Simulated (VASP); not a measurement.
## A VASP study of BiPd (rev-vdW-DF2): structure first, properties next

How well does rev-vdW-DF2 reproduce what experiment finds for BiPd? The cell is relaxed first, and properties follow on it. The steps: full relaxation (rev-vdW-DF2), second relaxation, single point with fields (rev-vdW-DF2), bands along the symmetry lines (rev-vdW-DF2), density of states (rev-vdW-DF2) and zone-centre phonons (rev-vdW-DF2). The start is a computed cell from the Materials Project.

Calculated with VASP 6.6.1; rev-vdW-DF2; plane waves and PAW (Bi_d, Pd).

**What experiment says.**

For BiPd, monoclinic alpha-BiPd (crushed self-flux grown crystal, 300 K), “Weak ferromagnetism in non-centrosymmetric BiPd 4K superconductor” (2015, arxiv:1510.03217) gives, by powder X-ray diffraction: lattice constant a 5.62 ± 0.01 Å [crushed flux-grown crystal; traces of fcc Pd seen in electron diffraction]; lattice constant b (b (unique axis)) 10.66 ± 0.02 Å [crushed flux-grown crystal; traces of fcc Pd seen in electron diffraction]; lattice constant c 5.67 ± 0.01 Å [crushed flux-grown crystal; traces of fcc Pd seen in electron diffraction].

## Step 1: Set-up

Before any relaxation, the start is as follows. It takes space group P2_1 (No. 4, monoclinic). Conventional cell: a = 5.734 Å, b = 10.852 Å, c = 5.750 Å, α = 90.00°, β = 101.10°, γ = 90.00°. Nearest to Bi lie 6 Pd at 2.90 to 3.12 Å. Nearest to Bi lie 7 Pd at 2.92 to 3.00 Å. Nearest to Bi lie 6 Pd at 2.89 to 3.12 Å. Bi has 7 Pd at 2.91 to 3.00 Å nearest. Pd has 6 Bi at 2.89 to 3.00 Å and 3 Pd at 2.89 to 3.08 Å nearest. Nearest to Pd lie 3 Pd at 2.89 to 3.08 Å and 7 Bi at 2.92 to 3.12 Å. Farther neighbours are not listed.

As a file:

```cif
data_structure
_symmetry_space_group_name_H-M 'P 1'
_symmetry_Int_Tables_number 1
_cell_length_a 5.7343
_cell_length_b 10.8522
_cell_length_c 5.7502
_cell_angle_alpha 90.000
_cell_angle_beta 101.102
_cell_angle_gamma 90.000
_cell_volume 351.14
loop_
_atom_site_label
_atom_site_type_symbol
_atom_site_fract_x
_atom_site_fract_y
_atom_site_fract_z
_atom_site_occupancy
Bi1 Bi 0.11314 0.28720 0.15141 1
Bi2 Bi 0.88686 0.78720 0.84859 1
Bi3 Bi 0.64055 0.29250 0.60317 1
Bi4 Bi 0.35945 0.79250 0.39683 1
Bi5 Bi 0.11670 0.50904 0.65643 1
Bi6 Bi 0.88330 0.00904 0.34357 1
Bi7 Bi 0.64930 0.50493 0.10535 1
Bi8 Bi 0.35070 0.00493 0.89465 1
Pd9 Pd 0.17045 0.55927 0.17596 1
Pd10 Pd 0.82955 0.05927 0.82404 1
Pd11 Pd 0.59766 0.56652 0.59136 1
Pd12 Pd 0.40234 0.06652 0.40864 1
Pd13 Pd 0.84266 0.73535 0.33222 1
Pd14 Pd 0.15734 0.23535 0.66778 1
Pd15 Pd 0.40627 0.73030 0.91217 1
Pd16 Pd 0.59373 0.23030 0.08783 1
```

## Step 2: Full relaxation (rev-vdW-DF2)

The start need not lie at this functional's minimum. ISIF = 3 frees volume, shape and positions, and EDIFFG sets the threshold on forces and stress at which the search stops. rev-vdW-DF2 revises the exchange of vdW-DF2 for solids. LUSE_VDW switches on a nonlocal correlation term for dispersion.

Input file INCAR:

```
SYSTEM = BiPd
PREC = Accurate
ENCUT = 400
EDIFF = 1E-06
NELM = 100
ISMEAR = 1
SIGMA = 0.2
LREAL = .FALSE.
ALGO = Normal
GGA = MK
AGGAC = 0
LUSE_VDW = .TRUE.
PARAM1 = 0.1234
PARAM2 = 0.711357
ZAB_VDW = -1.8867
LASPH = .TRUE.
NBANDS = 124
LORBIT = 11
LWAVE = .FALSE.
LCHARG = .FALSE.
KPAR = 4
NCORE = 2
IBRION = 2
NSW = 60
ISIF = 3
EDIFFG = -0.01
```

Input file POSCAR:

```
BiPd
1.0
    5.7343090000      0.0000000000      0.0000000000
    0.0000000000     10.8522410000      0.0000000000
   -1.1072120000      0.0000000000      5.6425470000
Bi Pd
8 8
Direct
    0.1131380000      0.2872020000      0.1514080000
    0.8868620000      0.7872020000      0.8485920000
    0.6405480000      0.2924960000      0.6031730000
    0.3594520000      0.7924960000      0.3968270000
    0.1166970000      0.5090370000      0.6564280000
    0.8833030000      0.0090370000      0.3435720000
    0.6493040000      0.5049290000      0.1053480000
    0.3506960000      0.0049290000      0.8946520000
    0.1704540000      0.5592690000      0.1759610000
    0.8295460000      0.0592690000      0.8240390000
    0.5976560000      0.5665190000      0.5913620000
    0.4023440000      0.0665190000      0.4086380000
    0.8426570000      0.7353460000      0.3322250000
    0.1573430000      0.2353460000      0.6677750000
    0.4062660000      0.7303040000      0.9121690000
    0.5937340000      0.2303040000      0.0878310000
```

Input file KPOINTS:

```
Automatic mesh
0
Gamma
4 2 4
0 0 0
```

PAW data sets: Bi_d and Pd (PBE family, release 64).

The run is started by

```bash
> mpirun -np 8 vasp_std
```

What it wrote:

```text
[banner, memory and clock lines left out]
running    8 mpi-ranks, on    1 nodes
 distrk:  each k-point on    2 cores,    4 groups
 distr:  one band on    2 cores,    1 groups

 POSCAR found type information on POSCAR BiPd
 POSCAR found :  2 types and      16 ions
|                                                                             |
|               ----> ADVICE to this user running VASP <----                  |
|                                                                             |
|     You have switched on vdW-DFT.                                           |
|     This routine was written and supplied by Jiri Klimes. We recommend      |
|     that you carefully read and cite the following publications:            |
|       J. Klimes, D.R. Bowler, A. Michelides                                 |
|          J. Phys.: Cond Matt. 22 022201 (2010)                              |
|       J. Klimes, D.R. Bowler, A. Michelides                                 |
|          Phys. Rev. B. 83, 195131 (2011)                                    |
|     and references therein.                                                 |
|                                                                             |

|                                                                             |
|               ----> ADVICE to this user running VASP <----                  |
|                                                                             |
|     You enforced a specific xc type in the INCAR file but a different       |
|     [... a line on the potential file left out ...]
|     I HOPE YOU KNOW WHAT YOU ARE DOING!                                     |
|                                                                             |

 LDA part: xc-table for (Slater+PW92), standard interpolation
 POSCAR, INCAR and KPOINTS ok, starting setup
 FFT: planning ... GRIDC
 FFT: planning ... GRID_SOFT
 FFT: planning ... GRID
 WAVECAR not read
 entering main loop
       N       E                     dE             d eps       ncg     rms          rms(c)
DAV:   1     0.237605424382E+04    0.23761E+04   -0.80697E+04  4960   0.167E+03
DAV:   2     0.299952951718E+03   -0.20761E+04   -0.20165E+04  4960   0.505E+02
DAV:   3    -0.117885214685E+02   -0.31174E+03   -0.29269E+03  5260   0.199E+02
DAV:   4    -0.338212439505E+02   -0.22033E+02   -0.21208E+02  5648   0.530E+01
DAV:   5    -0.348419626915E+02   -0.10207E+01   -0.10176E+01  5736   0.110E+01    0.110E+01
DAV:   6    -0.340739223514E+02    0.76804E+00   -0.16883E+00  5528   0.519E+00    0.592E+00
DAV:   7    -0.339012775657E+02    0.17264E+00   -0.71063E-01  6352   0.354E+00    0.158E+00
DAV:   8    -0.338827530480E+02    0.18525E-01   -0.19968E-01  5544   0.188E+00    0.743E-01
DAV:   9    -0.338786318211E+02    0.41212E-02   -0.31423E-02  5488   0.938E-01    0.243E-01
DAV:  10    -0.338782423224E+02    0.38950E-03   -0.36532E-03  5344   0.391E-01    0.123E-01
DAV:  11    -0.338781256555E+02    0.11667E-03   -0.76301E-04  6240   0.151E-01    0.460E-02
DAV:  12    -0.338781656580E+02   -0.40003E-04   -0.22157E-04  5884   0.584E-02    0.142E-02
DAV:  13    -0.338781588382E+02    0.68198E-05   -0.30516E-05  5528   0.272E-02    0.664E-03
DAV:  14    -0.338781569580E+02    0.18802E-05   -0.68702E-06  5076   0.143E-02    0.401E-03
DAV:  15    -0.338781562164E+02    0.74163E-06   -0.10739E-06  2728   0.632E-03
   1 F= -.33878156E+02 E0= -.33872989E+02  d E =-.338782E+02
 curvature:   0.00 expect dE= 0.000E+00 dE for cont linesearch  0.000E+00
 trial: gam= 0.00000 g(F)=  0.297E-02 g(S)=  0.243E+00 ort = 0.000E+00 (trialstep = 0.100E+01)
 search vector abs. value=  0.246E+00
 bond charge predicted
       N       E                     dE             d eps       ncg     rms          rms(c)
DAV:   1    -0.399801827891E+02   -0.61020E+01   -0.12761E+02  5680   0.618E+01    0.157E+01
DAV:   2    -0.350683902362E+02    0.49118E+01   -0.21627E+01  5248   0.231E+01    0.628E+00
DAV:   3    -0.340033794628E+02    0.10650E+01   -0.26822E+00  5400   0.960E+00    0.221E+00
DAV:   4    -0.338787679582E+02    0.12461E+00   -0.91505E-01  6644   0.454E+00    0.564E-01
DAV:   5    -0.338768584343E+02    0.19095E-02   -0.53626E-02  6280   0.119E+00    0.361E-01
DAV:   6    -0.338783270540E+02   -0.14686E-02   -0.14028E-02  5796   0.476E-01    0.146E-01
DAV:   7    -0.338787179481E+02   -0.39089E-03   -0.16092E-03  5712   0.232E-01    0.789E-02
DAV:   8    -0.338788495327E+02   -0.13158E-03   -0.53789E-04  5296   0.120E-01    0.374E-02
DAV:   9    -0.338788404494E+02    0.90832E-05   -0.88115E-05  5260   0.538E-02    0.995E-03
DAV:  10    -0.338788407950E+02   -0.34561E-06   -0.16461E-05  5328   0.159E-02    0.383E-03
DAV:  11    -0.338788408471E+02   -0.52038E-07   -0.17433E-06  2940   0.722E-03
   2 F= -.33878841E+02 E0= -.33873828E+02  d E =-.684631E-03
[... from here on, the cycles between the ionic steps are left out ...]
   3 F= -.33941579E+02 E0= -.33936535E+02  d E =-.634224E-01
   4 F= -.33941563E+02 E0= -.33936523E+02  d E =-.634069E-01
   5 F= -.33946076E+02 E0= -.33941563E+02  d E =-.451306E-02
   6 F= -.33951634E+02 E0= -.33948774E+02  d E =-.100713E-01
   7 F= -.33953175E+02 E0= -.33950073E+02  d E =-.154054E-02
   8 F= -.33953267E+02 E0= -.33950077E+02  d E =-.163294E-02
   9 F= -.33954250E+02 E0= -.33950816E+02  d E =-.982926E-03
  10 F= -.33954856E+02 E0= -.33950903E+02  d E =-.158909E-02
  11 F= -.33954897E+02 E0= -.33951034E+02  d E =-.162967E-02
  12 F= -.33955153E+02 E0= -.33951195E+02  d E =-.255963E-03
  13 F= -.33955758E+02 E0= -.33951510E+02  d E =-.861022E-03
  14 F= -.33956251E+02 E0= -.33951416E+02  d E =-.135407E-02
  15 F= -.33956634E+02 E0= -.33951744E+02  d E =-.383101E-03
  16 F= -.33956763E+02 E0= -.33951800E+02  d E =-.511935E-03
  17 F= -.33957025E+02 E0= -.33952064E+02  d E =-.261844E-03
  18 F= -.33957508E+02 E0= -.33952553E+02  d E =-.744846E-03
  19 F= -.33957124E+02 E0= -.33952193E+02  d E =-.360820E-03
  20 F= -.33957587E+02 E0= -.33952639E+02  d E =-.823963E-03
  21 F= -.33957660E+02 E0= -.33952679E+02  d E =-.728546E-04
 ZBRENT: can't locate minimum, use default step
 trial-energy change:   -0.000073  1 .order   -0.000073   -0.000082   -0.000063
 step:   2.3083(harm=  2.4328)  dis= 0.00130  next Energy=   -33.957761 (dE=-0.174E-03)
 bond charge predicted
       N       E                     dE             d eps       ncg     rms          rms(c)
DAV:   1    -0.339590551000E+02   -0.13951E-02   -0.11224E-01  6000   0.111E+00    0.210E-01
DAV:   2    -0.339581608495E+02    0.89425E-03   -0.52050E-03  5616   0.418E-01    0.110E-01
DAV:   3    -0.339578712646E+02    0.28958E-03   -0.88416E-04  5812   0.153E-01    0.570E-02
DAV:   4    -0.339577573913E+02    0.11387E-03   -0.29205E-04  5672   0.864E-02    0.141E-02
DAV:   5    -0.339577610908E+02   -0.36995E-05   -0.98614E-05  5752   0.516E-02    0.855E-03
DAV:   6    -0.339577604159E+02    0.67492E-06   -0.51268E-06  4488   0.130E-02
  22 F= -.33957760E+02 E0= -.33952682E+02  d E =-.173507E-03
 curvature:  -1.21 expect dE=-0.591E-04 dE for cont linesearch -0.957E-06
 trial: gam= 0.26687 g(F)=  0.274E-04 g(S)=  0.214E-04 ort = 0.106E-04 (trialstep = 0.923E+00)
 search vector abs. value=  0.646E-04
 reached required accuracy - stopping structural energy minimisation
```

Wall time 42 min (8 MPI ranks of AMD EPYC 7R43, shared host); peak memory 5.3 GiB; 4.5 h of CPU time.

The logs omit lines about the potential files and the build; timing stands in the text.

(Continued in part 2 of 6.)

[Lines on the potential files, build, host, timing and source positions are cut from VASP's logs without a mark.]

[Logs are printed without paths, hosts, clocks, repeated set-up lines and the standing remarks that a program may print on its own settings, such as how far it seeks lower states.]

[Hosts, paths, dates, database ids (printed as entryN), source tags and the programs' standing remarks are cut or masked in the printed files.]

[A measured line is paired with the nearest computed mode of its activity, which favours agreement.]

[In band tables of VASP the shares of atoms and orbitals are scaled to a sum of 1 inside the atoms' spheres.]
